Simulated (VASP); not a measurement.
Given:

```
KTaO3
1.0
    4.00813     0.00000     0.00000
    0.00000     4.00813     0.00000
    0.00000     0.00000     4.00813
K Ta O
1 1 3
Direct
  0.00000   0.00000   0.00000
  0.50000   0.50000   0.50000
  0.50000   0.00000   0.50000
  0.00000   0.50000   0.50000
  0.50000   0.50000   0.00000
```

Level of theory: optB86b-vdW, VASP's PBE PAW potentials (set 64) (plane waves; VASP). Run with 520 eV cut-off, 6×6×6 Γ-centred mesh, Gaussian smearing of 0.050 eV, potentials K_sv Ta_pv O.

**Question.** Give the energy at these volumes per atom, relative to the lowest: 12.09, 12.48, 12.87, 13.25, 13.64 Å³.

**Answer.** 33.2, 8.1, 0.0, 6.4, 24.9 meV/atom. A third-order Birch-Murnaghan fit gives B0 = 198 GPa and B0′ = 4.5.

Measured: bulk modulus 220 GPa (computed value off by -9.8 %), as given by S. Tinte et al., Physical review. B, Condensed matter (1998), arXiv:cond-mat/9809379. The calculation is for a static lattice, while the measured bulk modulus holds thermal and zero-point effects. These usually soften a crystal, so they don't explain why the computed value is the lower one.

The compound is KTaO3 in the cubic perovskite structure. It was relaxed first.
